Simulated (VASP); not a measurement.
# Zr2Ir (I4/mcm) in VASP: notebook

The runs below take Zr2Ir through single point, with PBEsol.

All numbers are computed with VASP 6.6.1; they aren't measurements. Logs are shortened: lines on timing, memory, paths and dates and some standing lists are left out, and cuts for length are marked.

## (1) The cell of the first run

Symmetry: I4/mcm, No. 140, tetragonal system. The conventional cell has a = 6.514 Å, b = 6.514 Å, c = 5.725 Å, α = 90.00°, β = 90.00°, γ = 90.00°. Within 3.7 Å of Zr (site symmetry m2m) lie 4 Ir at 2.81 Å and 11 Zr at 3.17 to 3.64 Å. Within 3.7 Å of Ir (site symmetry 422) lie 8 Zr at 2.81 Å and 2 Ir at 2.86 Å.

## (2) Single point, PBEsol (20.24 Å³/atom)

Input file INCAR:

```
PREC = Accurate
ENCUT = 520
EDIFF = 1E-6
ISMEAR = 0
SIGMA = 0.1
LREAL = F
LASPH = T
NELM = 100
ALGO = Fast
ISIF = 2
LWAVE = F
LCHARG = T
GGA = PS
LELF = T
LVHAR = T
NBANDS = 42
```

Input file KPOINTS:

```
regular mesh
0
Gamma
  8 8 8
```

Input file POSCAR:

```
Zr2Ir
1.0
   -3.2569137632      3.2569137632      2.8626520150
    3.2569137632     -3.2569137632      2.8626520150
    3.2569137632      3.2569137632     -2.8626520150
Zr Ir
4 2
Direct
    0.6719781960      0.1719781960      0.8439563920
    0.3280218040      0.8280218040      0.1560436080
    0.8280218040      0.6719781960      0.5000000000
    0.1719781960      0.3280218040      0.5000000000
    0.7500000000      0.7500000000      0.0000000000
    0.2500000000      0.2500000000      0.0000000000
```

Potentials or basis: VASP PAW PBE potentials, release 64 (Zr_sv, Ir).

On the command line:

```sh
$ cat potpaw_PBE.64/Zr_sv/POTCAR potpaw_PBE.64/Ir/POTCAR > POTCAR
$ mpirun -np 1 vasp_std > vasp.out
```

OUTCAR:

```text
PREC = Accurate
   ENCUT = 520
   EDIFF = 1E-6
   ISMEAR = 0
   LREAL = F
   LASPH = T
   NELM = 100
   ISIF = 2
   GGA = PS

 ion  position               nearest neighbor table
   1  0.672  0.172  0.844-   5 2.81   6 2.81   6 2.81   5 2.81   2 3.17   2 3.20   2 3.20   3 3.41
                             4 3.41   3 3.41   4 3.41   3 3.64   4 3.64   4 3.64   3 3.64
   2  0.328  0.828  0.156-   5 2.81   6 2.81   6 2.81   5 2.81   1 3.17   1 3.20   1 3.20   3 3.41
                             4 3.41   4 3.41   3 3.41   3 3.64   4 3.64   3 3.64   4 3.64
   3  0.828  0.672  0.500-   5 2.81   5 2.81   6 2.81   6 2.81   4 3.17   4 3.20   4 3.20   2 3.41
                             1 3.41   1 3.41   2 3.41   1 3.64   2 3.64   1 3.64   2 3.64
   4  0.172  0.328  0.500-   6 2.81   6 2.81   5 2.81   5 2.81   3 3.17   3 3.20   3 3.20   2 3.41
                             1 3.41   2 3.41   1 3.41   1 3.64   2 3.64   2 3.64   1 3.64
   5  0.750  0.750  0.000-   1 2.81   2 2.81   3 2.81   3 2.81   4 2.81   4 2.81   1 2.81   2 2.81
                             6 2.86   6 2.86
   6  0.250  0.250  0.000-   1 2.81   2 2.81   4 2.81   4 2.81   3 2.81   3 2.81   2 2.81   1 2.81
                             5 2.86   5 2.86

  LATTYP: Found a body centered tetragonal cell.
 ALAT       =     6.5138275264
 C/A-ratio  =     0.8789462120

  Lattice vectors:

 A1 = (  -3.2569137632,   3.2569137632,   2.8626520150)
 A2 = (   3.2569137632,  -3.2569137632,   2.8626520150)
 A3 = (   3.2569137632,   3.2569137632,  -2.8626520150)

Analysis of symmetry for initial positions (statically):
=====================================================================
 Subroutine PRICEL returns:
 Original cell was already a primitive cell.

 Routine SETGRP: Setting up the symmetry group for a
 body centered tetragonal supercell.

 Subroutine GETGRP returns: Found 16 space group operations
 (whereof  8 operations were pure point group operations)
 out of a pool of 16 trial point group operations.

The static configuration has the point symmetry C_4h.
 The point group associated with its full space group is D_4h.

Analysis of symmetry for dynamics (positions and initial velocities):
=====================================================================
 Subroutine PRICEL returns:
 Original cell was already a primitive cell.

 Routine SETGRP: Setting up the symmetry group for a
 body centered tetragonal supercell.

 Subroutine GETGRP returns: Found 16 space group operations
 (whereof  8 operations were pure point group operations)
 out of a pool of 16 trial point group operations.

The dynamic configuration has the point symmetry C_4h.
 The point group associated with its full space group is D_4h.

 Subroutine INISYM returns: Found 16 space group operations
 (whereof  8 operations are pure point group operations),
 and found     1 'primitive' translations

----------------------------------------------------------------------------------------

                                     Primitive cell

  volume of cell :     121.4622

  direct lattice vectors                    reciprocal lattice vectors
    -3.256913763  3.256913763  2.862652015     0.000000000  0.153519570  0.174663213
     3.256913763 -3.256913763  2.862652015     0.153519570  0.000000000  0.174663213
     3.256913763  3.256913763 -2.862652015     0.153519570  0.153519570  0.000000000

  length of vectors
     5.423075795  5.423075795  5.423075795     0.232541387  0.232541387  0.217109458

  position of ions in fractional coordinates (direct lattice)
     0.671978196  0.171978196  0.843956392
     0.328021804  0.828021804  0.156043608
     0.828021804  0.671978196  0.500000000
     0.171978196  0.328021804  0.500000000
     0.750000000  0.750000000  0.000000000
     0.250000000  0.250000000  0.000000000

  ion indices of the primitive-cell ions
   primitive index   ion index
                 1           1
                 2           2
                 3           3
                 4           4
                 5           5
                 6           6

----------------------------------------------------------------------------------------

 KPOINTS: regular mesh

Automatic generation of k-mesh.
 Grid dimensions read from file:
 generate k-points for:    8    8    8

 Generating k-lattice:

  Cartesian coordinates                     Fractional coordinates (reciprocal lattice)
     0.000000000  0.019189946  0.021832902     0.125000000  0.000000000  0.000000000
     0.019189946  0.000000000  0.021832902     0.000000000  0.125000000  0.000000000
     0.019189946  0.019189946  0.000000000     0.000000000  0.000000000  0.125000000

  Length of vectors
     0.029067673  0.029067673  0.027138682

  Shift w.r.t. Gamma in fractional coordinates (k-lattice)
     0.000000000  0.000000000  0.000000000

 Subroutine IBZKPT returns following result:
 ===========================================

 Found     59 irreducible k-points:

 Following reciprocal coordinates:
            Coordinates               Weight
  0.000000  0.000000  0.000000      1.000000
  0.125000  0.000000 -0.000000      8.000000
  0.250000  0.000000 -0.000000      8.000000
  0.375000 -0.000000  0.000000      8.000000
  0.500000  0.000000 -0.000000      4.000000
  0.125000  0.125000 -0.000000      8.000000
[... 16 lines left out ...]
  0.250000  0.125000  0.125000     16.000000
  0.375000  0.125000  0.125000      8.000000
 [... further k-points ...]
   k-points           NKPTS =     59   k-points in BZ     NKDIM =     59   number of bands    NBANDS=     42
   number of dos      NEDOS =    301   number of ions     NIONS =      6
   total plane-waves  NPLWV =  64000
   dimension x,y,z NGX =    40 NGY =   40 NGZ =   40
   dimension x,y,z NGXF=    80 NGYF=   80 NGZF=   80
   ions per type =               4   2
   NGX,Y,Z   is equivalent  to a cutoff of  12.26, 12.26, 12.26 a.u.
   NGXF,Y,Z  is equivalent  to a cutoff of  24.52, 24.52, 24.52 a.u.
 SYSTEM =  unknown system
   PREC   = accura    normal or accurate (medium, high low for compatibility)
   ISTART =      0    job   : 0-new  1-cont  2-samecut
   ICHARG =      2    charge: 1-file 2-atom 10-const
   ISPIN  =      1    spin polarized calculation?
   LNONCOLLINEAR =      F non collinear calculations
   LSORBIT =      F    spin-orbit coupling
   LASPH  =      T    aspherical Exc in radial PAW
   ENCUT  =  520.0 eV  38.22 Ry    6.18 a.u.  10.08 10.08 10.08*2*pi/ulx,y,z
   NELM   =    100;   NELMIN=  2; NELMDL= -5     # of ELM steps
   EDIFF  = 0.1E-05   stopping-criterion for ELM
   LREAL  =      F    real-space projection
   EDIFFG = 0.1E-04   stopping-criterion for IOM
   NSW    =      0    number of steps for IOM
   IBRION =     -1    ionic relax: 0-MD 1-quasi-New 2-CG
   NFREE  =      0    steps in history (QN), initial steepest desc. (CG)
   ISIF   =      2    stress and relaxation
   ISYM   =      2    0-nonsym 1-usesym 2-fastsym
   POTIM  = 0.5000    time-step for ionic-motion
   TEBEG  =    0.0;   TEEND  =   0.0 temperature during run
   PSTRESS=    0.0 pullay stress
   NELECT =      66.0000    total number of electrons
   NUPDOWN=      -1.0000    fix difference up-down
   EMIN   =  10.00;   EMAX   =-10.00  energy-range for DOS
   EFERMI =   0.00;   METHOD = LEGACY
   ISMEAR =     0;   SIGMA  =   0.10  broadening in eV -4-tet -1-fermi 0-gaus
   EFERMI_NEDOS =   21; number of points for ismear=-14 and -15
   IALGO  =     68    algorithm
   IMIX   =      4    mixing-type and parameters
     AMIX     =   0.40;   BMIX     =  1.00
     AMIX_MAG =   1.60;   BMIX_MAG =  1.00
  volume/ion in A,a.u.               =      20.24       136.61
  Fermi-wavevector in a.u.,A,eV,Ry     =   1.335906  2.524496 24.281554  1.784644
  Thomas-Fermi vector in A             =   2.464574
   LORBIT       =      0    0 simple, 1 ext, 2 COOP (PROOUT), +10 PAW based schemes
   GGA     = PS    functional components
   LHFCALC =     F    Hartree Fock is set to
   AEXX    =    0.0000 exact exchange contribution
   IVDW    =     0    specifies the selected vdW correction
   LEPSILON=     F    determine dielectric tensor
   LRPA    =     F    only Hartree local field effects (RPA)
 non-spin polarized calculation
 RMM-DIIS sequential band-by-band and
 Gauss-broadening in eV      SIGMA  =   0.10
  energy-cutoff  :      520.00
  volume of cell :      121.46
 maximum number of plane-waves:      3290
   NGX = 21   NGY = 21   NGZ = 21

 number of electron      66.0000000 magnetization

 Free energy of the ion-electron system (eV)
  ---------------------------------------------------
  ext. energy  EPLUGINS =         0.00000000
  ---------------------------------------------------
  free energy    TOTEN  =       -59.99962439 eV

  energy without entropy =      -59.96199790  energy(sigma->0) =      -59.98081114

 E-fermi :   8.9552     XC(G=0): -11.8605

 val. band max:        8.9521358630   @ k =   0.5000   0.5000   0.2500
 cond. band min:       8.9566966498   @ k =  -0.3750   0.5000   0.3750
 fundamental gap:      0.0045607869
 Fermi energy:         8.9551642681

 k-point     1 :       0.0000    0.0000    0.0000
  band No.  band energies     occupation
      1     -39.7287      2.00000
      2     -39.6646      2.00000
      3     -39.6218      2.00000
      4     -39.6218      2.00000
      5     -18.0253      2.00000
      6     -17.9127      2.00000
[... 34 lines left out ...]
     41      10.6701      0.00000
     42      11.6280      0.00000

 k-point     2 :       0.1250    0.0000   -0.0000
  band No.  band energies     occupation
      1     -39.7242      2.00000
      2     -39.6640      2.00000
      3     -39.6247      2.00000
      4     -39.6236      2.00000
      5     -18.0307      2.00000
      6     -17.9330      2.00000
[... 34 lines left out ...]
     41      11.0946      0.00000
     42      11.8193      0.00000

 k-point     3 :       0.2500    0.0000   -0.0000
  band No.  band energies     occupation
      1     -39.7118      2.00000
      2     -39.6624      2.00000
      3     -39.6327      2.00000
      4     -39.6286      2.00000
      5     -18.0401      2.00000
      6     -17.9778      2.00000
[... 897 lines left out ...]
      4     -39.6359      2.00000
      5     -18.0194      2.00000
      6     -17.9927      2.00000
[... 34 lines left out ...]
     41      11.8906      0.00000
     42      11.9548      0.00000

 k-point    24 :       0.3750    0.1250    0.1250
  band No.  band energies     occupation
      1     -39.6738      2.00000
      2     -39.6738      2.00000
      3     -39.6433      2.00000
      4     -39.6433      2.00000
      5     -18.0098      2.00000
      6     -18.0098      2.00000
[... 34 lines left out ...]
     41      12.2210      0.00000
     42      12.2478      0.00000

 [... further k-points ...]
[... 5 lines left out ...]
  --------------------------------------------------------------------------------------
  -------------------------------------------------------------------------------------
  Total       -2.9130258     -2.9130258     -2.7603498      0.0000000      0.0000000      0.0000000
  in kB      -38.4249973    -38.4249973    -36.4110860      0.0000000      0.0000000      0.0000000
  external PRESSURE =     -37.7536935 kB  Pullay stress =       0.0000000 kB

 VOLUME and BASIS-vectors are now :
 -----------------------------------------------------------------------------
  energy-cutoff  :      520.00
  volume of cell :      121.46
      direct lattice vectors                 reciprocal lattice vectors
    -3.256913763  3.256913763  2.862652015     0.000000000  0.153519570  0.174663213
     3.256913763 -3.256913763  2.862652015     0.153519570  0.000000000  0.174663213
     3.256913763  3.256913763 -2.862652015     0.153519570  0.153519570  0.000000000

 POSITION                                       TOTAL-FORCE (eV/Angst)
 -----------------------------------------------------------------------------------
      1.12024      4.37715     -0.00000        -0.000370     -0.000370      0.000000
      2.13668     -1.12024      2.86265         0.000370      0.000370     -0.000000
      1.12024      2.13668      2.86265        -0.000370      0.000370     -0.000000
      2.13668      1.12024      0.00000         0.000370     -0.000370      0.000000
      0.00000      0.00000      4.29398        -0.000000      0.000000     -0.000000
      0.00000      0.00000      1.43133        -0.000000      0.000000     -0.000000
 -----------------------------------------------------------------------------------
    total drift:                               -0.000000      0.000000     -0.000000

  FREE ENERGIE OF THE ION-ELECTRON SYSTEM (eV)
  ---------------------------------------------------
  free  energy   TOTEN  =       -59.9996243897 eV

  energy  without entropy=      -59.9619978982  energy(sigma->0) =      -59.98081114
```

It took 8.7 min on 1 thread of Intel Xeon 6975P-C (Granite Rapids), shared host; peak memory 0.41 GiB.

Results:

* Free energy: -59.9996 eV
* Pressure: -3.8 GPa
* Band gap on the k mesh: zero (bands 33 and 34 overlap by 0.86 eV)

Caveat: the cell stands under tension; the PAW data sets were made with another functional, which shifts forces and pressure a little; spin-orbit coupling is left out, which moves the levels of the heavy elements.

## (3) Single point, PBEsol (20.83 Å³/atom)

This run uses another cell than the first one, of 20.83 Å³/atom.

Input file INCAR:

```
PREC     = Accurate       # precision mode
ENCUT    = 520            # plane-wave cutoff, eV
EDIFF    = 1E-7           # SCF threshold, eV
ISMEAR   = 0              # smearing method
SIGMA    = 0.1            # smearing width, eV
LREAL    = False          # projectors in reciprocal space
LASPH    = True           # aspherical terms in the spheres
NELM     = 100            # most SCF steps
ALGO     = Fast           # electronic algorithm
ISIF     = 2              # what is computed and relaxed
LWAVE    = False          # write WAVECAR
LCHARG   = False          # write CHGCAR
GGA      = PS             # functional
NBANDS   = 42             # bands
```

KPOINTS is that of step 2.

Input file POSCAR:

```
Zr2Ir
1.0
   -3.2820165724      3.2820165724      2.9011366020
    3.2820165724     -3.2820165724      2.9011366020
    3.2820165724      3.2820165724     -2.9011366020
Zr Ir
4 2
Direct
    0.6750049802      0.1750049802      0.8500099603
    0.3249950198      0.8249950198      0.1499900397
    0.8249950198      0.6750049802      0.5000000000
    0.1750049802      0.3249950198      0.5000000000
    0.7500000000      0.7500000000      0.0000000000
    0.2500000000      0.2500000000      0.0000000000
```

Potentials or basis: VASP PAW PBE potentials, release 64 (Zr_sv, Ir).

On the command line:

```sh
$ cat potpaw_PBE.64/Zr_sv/POTCAR potpaw_PBE.64/Ir/POTCAR > POTCAR
$ mpirun -np 1 vasp_std > vasp.out
```

Run time: 15 min. Hardware: 1 thread of Intel Xeon 6975P-C (Granite Rapids), shared host; peak memory 0.44 GiB.

It converged, with:

| Item | Value |
| --- | --- |
| Free energy | -59.8811 eV |
| Pressure | -7.1 GPa |
| Band gap on the k mesh | zero (bands 33 and 34 overlap by 0.82 eV) |

Stress tensor (GPa, compression positive):
```
-7.17  0.00  0.00
 0.00 -7.17  0.00
 0.00  0.00 -7.01
```

Levels at points of the mesh, in eV from the Fermi level:
```csv
k point,band 31,band 32,band 33,band 34,band 35,band 36
"(0.00, 0.00, 0.00)",-0.19,0.43,0.43,0.48,0.50,0.50
"(0.50, 0.00, 0.00)",-0.45,-0.45,-0.04,-0.04,0.52,0.52
"(0.50, 0.50, 0.00)",-0.59,-0.57,0.17,0.26,0.31,0.46
"(0.50, 0.50, 0.50)",-0.50,-0.36,-0.36,-0.19,0.04,1.16
```

Caveat: the cell stands under tension; the PAW data sets were made with another functional, which shifts forces and pressure a little; spin-orbit coupling is left out, which moves the levels of the heavy elements.

## (4) Single point, PBEsol (21.62 Å³/atom)

This run uses another cell than the first one, of 21.62 Å³/atom.

Input file INCAR:

```
ALGO     = Fast           # electronic algorithm
EDIFF    = 1E-7           # SCF threshold, eV
ENCUT    = 520            # plane-wave cutoff, eV
GGA      = PS             # functional
ISIF     = 2              # what is computed and relaxed
ISMEAR   = 0              # smearing method
LASPH    = True           # aspherical terms in the spheres
LCHARG   = True           # write CHGCAR
LELF     = True           # ELF
LREAL    = False          # projectors in reciprocal space
LVHAR    = True         
LWAVE    = False          # write WAVECAR
NBANDS   = 42             # bands
NELM     = 80             # most SCF steps
PREC     = Accurate       # precision mode
SIGMA    = 0.1            # smearing width, eV
```

Input file KPOINTS:

```
k-points
0
Gamma
  8 8 8
```

Input file POSCAR:

```
Zr2Ir
1.0
   -3.3170584348      3.3170584348      2.9473403715
    3.3170584348     -3.3170584348      2.9473403715
    3.3170584348      3.3170584348     -2.9473403715
Zr Ir
4 2
Direct
    0.6780215778      0.1780215778      0.8560431557
    0.3219784222      0.8219784222      0.1439568443
    0.8219784222      0.6780215778      0.5000000000
    0.1780215778      0.3219784222      0.5000000000
    0.7500000000      0.7500000000      0.0000000000
    0.2500000000      0.2500000000      0.0000000000
```

On the command line:

```sh
$ cat potpaw_PBE.64/Zr_sv/POTCAR potpaw_PBE.64/Ir/POTCAR > POTCAR
$ mpirun -np 1 vasp_std > vasp.out
```

It took 18 min on 1 thread of Intel Xeon 6975P-C (Granite Rapids), shared host; peak memory 0.44 GiB.

It converged, with:

| Property | Result |
| --- | --- |
| Free energy | -59.6138 eV |
| Pressure | -11.2 GPa |
| Largest force | 0.005 eV/Å |
| Band gap on the k mesh | zero (bands 33 and 34 overlap by 0.78 eV) |

Forces in eV/Å, atoms in the order of the input:
```
Zr   0.003  0.003  0.000
Zr  -0.003 -0.003  0.000
Zr   0.003 -0.003  0.000
Zr  -0.003  0.003  0.000
Ir   0.000  0.000  0.000
Ir   0.000  0.000  0.000
```

Levels at points of the mesh, in eV from the Fermi level:
| k point | band 29 | band 30 | band 31 | band 32 | band 33 | band 34 | band 35 | band 36 | band 37 | band 38 |
| --- | --- | --- | --- | --- | --- | --- | --- | --- | --- | --- |
| (0.00, 0.00, 0.00) | -0.57 | -0.57 | -0.13 | 0.42 | 0.42 | 0.48 | 0.53 | 0.53 | 0.57 | 1.23 |
| (0.50, 0.00, 0.00) | -1.70 | -1.70 | -0.49 | -0.49 | -0.02 | -0.02 | 0.47 | 0.47 | 1.27 | 1.27 |
| (0.50, 0.50, 0.00) | -1.01 | -0.96 | -0.61 | -0.60 | 0.13 | 0.23 | 0.32 | 0.40 | 0.51 | 1.33 |
| (0.50, 0.50, 0.50) | -1.86 | -1.86 | -0.55 | -0.43 | -0.43 | -0.17 | 0.19 | 1.00 | 1.00 | 1.81 |

Caveat: the cell stands under tension; the PAW data sets were made with another functional, which shifts forces and pressure a little; spin-orbit coupling is left out, which moves the levels of the heavy elements.

## (5) Overview

```tsv
cell	further INCAR settings	gap on the mesh (eV)	pressure (GPa)
a = 5.423 Å, angles 106.2, 106.2, 116.3°, 6 atoms, atomic positions A	ALGO = Fast; EDIFF = 1e-06; NBANDS = 42	none	-3.8
a = 5.474 Å, angles 106.3, 106.3, 116.0°, 6 atoms, atomic positions B	ALGO = Fast; EDIFF = 1e-07; NBANDS = 42	none	-7.1
a = 5.540 Å, angles 106.4, 106.4, 115.7°, 6 atoms, atomic positions C	ALGO = Fast; EDIFF = 1e-07; NBANDS = 42	none	-11.2
```

Alike in all rows: task single point; level PBEsol; potentials or basis VASP PAW PBE potentials, release 64 (Zr_sv, Ir); no spin polarisation; k mesh 8 × 8 × 8; cutoff (eV) 520; smearing gaussian 0.1 eV.

Caveats: the cell stands under tension; the PAW data sets were made with another functional, which shifts forces and pressure a little; spin-orbit coupling is left out, which moves the levels of the heavy elements.

Absolute energies hang on the potentials; compare differences alone.

The gap in the log of VASP goes by the Fermi energy; the results here count the filled bands.